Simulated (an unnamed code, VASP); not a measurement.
# Te (Tellurium): VASP beside the unnamed code

Wanted: the spread between two codes on one cell, functional and k mesh.

Main program and level: unnamed code; plane waves, with VASP 6.6.1 beside it; band structure at B3LYP.

The database entry behind the starting cell differs from later determinations by our own check (inner coordinate of an old entry), so it need not match the best structure at ambient conditions.

**1. Starting point**

It takes space group P3_121 (No. 152, trigonal). Conventional cell: a = 4.454 Å, b = 4.454 Å, c = 5.924 Å, α = 90.00°, β = 90.00°, γ = 120.00°. Te has 2 Te at 2.86 Å nearest.

As a file:

```
Te
1.0
     4.45400    0.00000    0.00000
    -2.22700    3.85728    0.00000
     0.00000    0.00000    5.92400
Te
3
Direct
  0.26900 0.00000 0.33333
  0.00000 0.26900 0.66667
  0.73100 0.73100 0.00000
```

**2. VASP: band structure, B3LYP**

Levels along a path test the potential and the projectors away from the mesh points.

Lines of VASP's logs that name or quote its potential files are left out.

Input file INCAR:

```
SYSTEM = Te
PREC = Accurate
ENCUT = 400
EDIFF = 1E-06
NELM = 100
ISMEAR = 0
SIGMA = 0.02
LREAL = .FALSE.
ALGO = Normal
LHFCALC = .TRUE.
AEXX = 0.2
GGA = B3
AGGAX = 0.72
AGGAC = 0.81
ALDAC = 0.19
LASPH = .TRUE.
NBANDS = 15
PRECFOCK = Fast
HFRCUT = -1
LORBIT = 11
LWAVE = .FALSE.
LCHARG = .FALSE.
KPAR = 4
```

Input file POSCAR:

```
Te
1.0
    4.4540000000      0.0000000000      0.0000000000
   -2.2270000000      3.8572771485      0.0000000000
    0.0000000000      0.0000000000      5.9240000000
Te
3
Direct
    0.2690000000      0.0000000000      0.3333333333
    0.0000000000      0.2690000000      0.6666666667
    0.7310000000      0.7310000000      0.0000000000
```

Input file KPOINTS:

```
Automatic mesh
0
Gamma
4 4 3
0 0 0
```

Input file KPOINTS_OPT:

```
Line mode
6
Line-mode
Reciprocal
  0.00000000   0.00000000   0.00000000 GAMMA
  0.50000000   0.00000000   0.00000000 M

  0.50000000   0.00000000   0.00000000 M
  0.33333333   0.33333333   0.00000000 K

  0.33333333   0.33333333   0.00000000 K
  0.00000000   0.00000000   0.00000000 GAMMA

  0.00000000   0.00000000   0.00000000 GAMMA
  0.00000000   0.00000000   0.50000000 A

  0.00000000   0.00000000   0.50000000 A
  0.50000000   0.00000000   0.50000000 L

  0.50000000   0.00000000   0.50000000 L
  0.33333333   0.33333333   0.50000000 H

  0.33333333   0.33333333   0.50000000 H
  0.00000000   0.00000000   0.50000000 A

  0.50000000   0.00000000   0.50000000 L
  0.50000000   0.00000000   0.00000000 M

  0.33333333   0.33333333   0.00000000 K
  0.33333333   0.33333333   0.50000000 H
```

Potentials, in the order of the species: Te (PBE family, release 64).

On the command line:

```console
mpirun -np 4 vasp_std
```

Numbers of over 12 decimals in the logs are rounded to 6 here.

The program printed:

```text
[banner, memory and clock lines left out]
running    4 mpi-ranks, on    1 nodes
 distrk:  each k-point on    1 cores,    4 groups
 distr:  one band on    1 cores,    1 groups

 POSCAR found type information on POSCAR Te
 POSCAR found :  1 types and       3 ions
|                                                                             |
|               ----> ADVICE to this user running VASP <----                  |
|                                                                             |
|     You enforced a specific xc type in the INCAR file but a different       |
|     [... a line on the potential file left out ...]
|     I HOPE YOU KNOW WHAT YOU ARE DOING!                                     |
|                                                                             |

 LDA part: xc-table for (Slater(with rela. corr.)+VWN3), standard interpolation
 found WAVECAR, reading the header
 POSCAR, INCAR and KPOINTS ok, starting setup
 FFT: planning ... GRIDC
 FFT: planning ... GRID_SOFT
 FFT: planning ... GRID
 HFRCUT set to (new)   10.526070
 reading WAVECAR
 the WAVECAR file was read successfully
 initial charge from wavefunction
 entering main loop
       N       E                     dE             d eps       ncg     rms          rms(c)
DAV:   1    -0.108086126013E+02   -0.10809E+02   -0.16497E+00   270   0.884E+00    0.132E+01
DAV:   2    -0.108281744105E+02   -0.19562E-01   -0.47946E-02   340   0.151E+00    0.925E+00
DAV:   3    -0.108273243676E+02    0.85004E-03   -0.21373E-03   354   0.306E-01    0.589E+00
DAV:   4    -0.108267097625E+02    0.61461E-03   -0.50415E-04   361   0.137E-01    0.360E+00
DAV:   5    -0.108265349245E+02    0.17484E-03   -0.19986E-04   354   0.794E-02    0.217E+00
DAV:   6    -0.108264954719E+02    0.39453E-04   -0.63192E-05   347   0.431E-02    0.130E+00
DAV:   7    -0.108264886560E+02    0.68159E-05   -0.18079E-05   354   0.233E-02    0.773E-01
DAV:   8    -0.108264887115E+02   -0.55507E-07   -0.52581E-06   347   0.132E-02
   1 F= -.10826489E+02 E0= -.10826489E+02  d E =-.907629E-18
 Start KPOINTS_OPT (optional k-point list driver)
k-point batch [1-9\54]
       N       E                     dE             ncg
DAV:   1     0.665116183550E+03   -0.21358E+04      270
DAV:   2     0.495237892742E+01   -0.66016E+03      340
DAV:   3    -0.659515878592E+02   -0.70904E+02      333
DAV:   4    -0.678789416616E+02   -0.19274E+01      433
DAV:   5    -0.678976766001E+02   -0.18735E-01      354
DAV:   6    -0.678979066532E+02   -0.23005E-03      405
DAV:   7    -0.678979094208E+02   -0.27676E-05      300
DAV:   8    -0.678979094863E+02   -0.65507E-07      254
[...]
k-point batch [46-54\54]
       N       E                     dE             ncg
DAV:   1     0.579891626571E+03   -0.35959E+04      270
DAV:   2    -0.445788344316E+02   -0.62447E+03      340
DAV:   3    -0.105217426006E+03   -0.60639E+02      333
DAV:   4    -0.106986939450E+03   -0.17695E+01      412
DAV:   5    -0.107004035479E+03   -0.17096E-01      340
DAV:   6    -0.107004235967E+03   -0.20049E-03      405
DAV:   7    -0.107004238281E+03   -0.23138E-05      269
DAV:   8    -0.107004238353E+03   -0.72373E-07      247
```

Parts of OUTCAR (step 2):

```text
ion  position               nearest neighbor table
   1  0.269  0.000  0.333-   3 2.86   2 2.86   3 3.47   3 3.47   2 3.47   2 3.47
   2  0.000  0.269  0.667-   3 2.86   1 2.86   3 3.47   3 3.47   1 3.47   1 3.47
   3  0.731  0.731  0.000-   1 2.86   2 2.86   1 3.47   2 3.47   2 3.47   1 3.47

  LATTYP: Found a hexagonal cell.
 ALAT       =     4.4540000000
 C/A-ratio  =     1.3300404131

 Subroutine GETGRP returns: Found  6 space group operations
 (whereof  2 operations were pure point group operations)

The static configuration has the point symmetry C_2 .
 The point group associated with its full space group is D_3 .

 Found      9 irreducible k-points:

   k-points           NKPTS =      9   k-points in BZ     NKDIM =     48   number of bands    NBANDS=     15

   dimension x,y,z NGX =    30 NGY =   30 NGZ =   40
   dimension x,y,z NGXF=    60 NGYF=   60 NGZF=   80

   ENCUT  =  400.0 eV  29.40 Ry    5.42 a.u.   7.26  7.26  9.66*2*pi/ulx,y,z

   NELECT =      18.0000    total number of electrons

 k-points in reciprocal lattice and weights: Automatic mesh
   0.00000000  0.00000000  0.00000000       0.021
   0.25000000  0.00000000  0.00000000       0.125
   0.50000000  0.00000000  0.00000000       0.062
   0.25000000  0.25000000  0.00000000       0.125
   0.00000000  0.00000000  0.33333333       0.042
   0.25000000  0.00000000  0.33333333       0.125
   0.00000000  0.25000000  0.33333333       0.125
   0.50000000  0.00000000  0.33333333       0.125
   0.25000000  0.25000000  0.33333333       0.250

  exchange ACFDT corr.  =         0.00000000  see jH, gK, PRB 81, 115126

 average (electrostatic) potential at core
       1 -85.6416       2 -85.6416       3 -85.6416

 E-fermi :   5.5002

 k-point     1 :       0.0000    0.0000    0.0000
  band No.  band energies     occupation
    ...
      5       2.7241      2.00000
      6       2.7241      2.00000
      7       3.7873      2.00000
      8       3.7873      2.00000
      9       4.6333      2.00000
     10       7.5515      0.00000
     11       7.5515      0.00000
     12       8.2616      0.00000
     13      11.8822      0.00000
     14      11.8822      0.00000
    ...

 k-point     2 :       0.2500    0.0000    0.0000
  band No.  band energies     occupation
    ...
      5       1.4603      2.00000
      6       1.9415      2.00000
      7       4.0607      2.00000
      8       4.5908      2.00000
      9       4.7348      2.00000
     10       7.3703      0.00000
     11       7.6024      0.00000
     12       8.4356      0.00000
     13      10.6750      0.00000
     14      12.2666      0.00000
    ...

 k-point     3 :       0.5000    0.0000    0.0000
  band No.  band energies     occupation
    ...
      5       0.8802      2.00000
      6       1.7169      2.00000
      7       1.8030      2.00000
      8       4.5831      2.00000
      9       4.7582      2.00000
     10       7.3724      0.00000
     11       7.4520      0.00000
     12       9.7826      0.00000
     13      10.4810      0.00000
     14      14.4136      0.00000
    ...

  energy-cutoff  :      400.00
  volume of cell :      101.78
      direct lattice vectors                 reciprocal lattice vectors
     4.454000000  0.000000000  0.000000000     0.224517288  0.129625117  0.000000000
    -2.227000000  3.857277149  0.000000000     0.000000000  0.259250233  0.000000000
     0.000000000  0.000000000  5.924000000     0.000000000  0.000000000  0.168804862

 POSITION                                       TOTAL-FORCE (eV/Angst)
 -----------------------------------------------------------------------------------
      1.19813      0.00000      1.97467        -0.249967     -0.000000     -0.000000
     -0.59906      1.03761      3.94933         0.124983     -0.216478      0.000000
      1.62794      2.81967      0.00000         0.124983      0.216478     -0.000000
 -----------------------------------------------------------------------------------
    total drift:                                0.000000      0.000000      0.000000

  FREE ENERGIE OF THE ION-ELECTRON SYSTEM (eV)
  ---------------------------------------------------
  free  energy   TOTEN  =       -10.8264887115 eV

  energy  without entropy=      -10.8264887115  energy(sigma->0) =      -10.82648871

 total charge
# of ion       s       p       d       tot
------------------------------------------
    1        1.412   1.931   0.042   3.385
    2        1.412   1.931   0.042   3.385
    3        1.412   1.931   0.042   3.385
--------------------------------------------------
tot          4.237   5.792   0.127  10.156

[... 3 further parts left out ...]
```

(Part 1 of 2 ends here.)

[Lines on the potential files, build, host, timing and source positions are cut from VASP's logs without a mark.]

[Logs are printed without paths, hosts, clocks, repeated set-up lines and the standing remarks that a program may print on its own settings, such as how far it seeks lower states.]

[Hosts, paths, dates, database ids (printed as entryN), source tags and the programs' standing remarks are cut or masked in the printed files.]
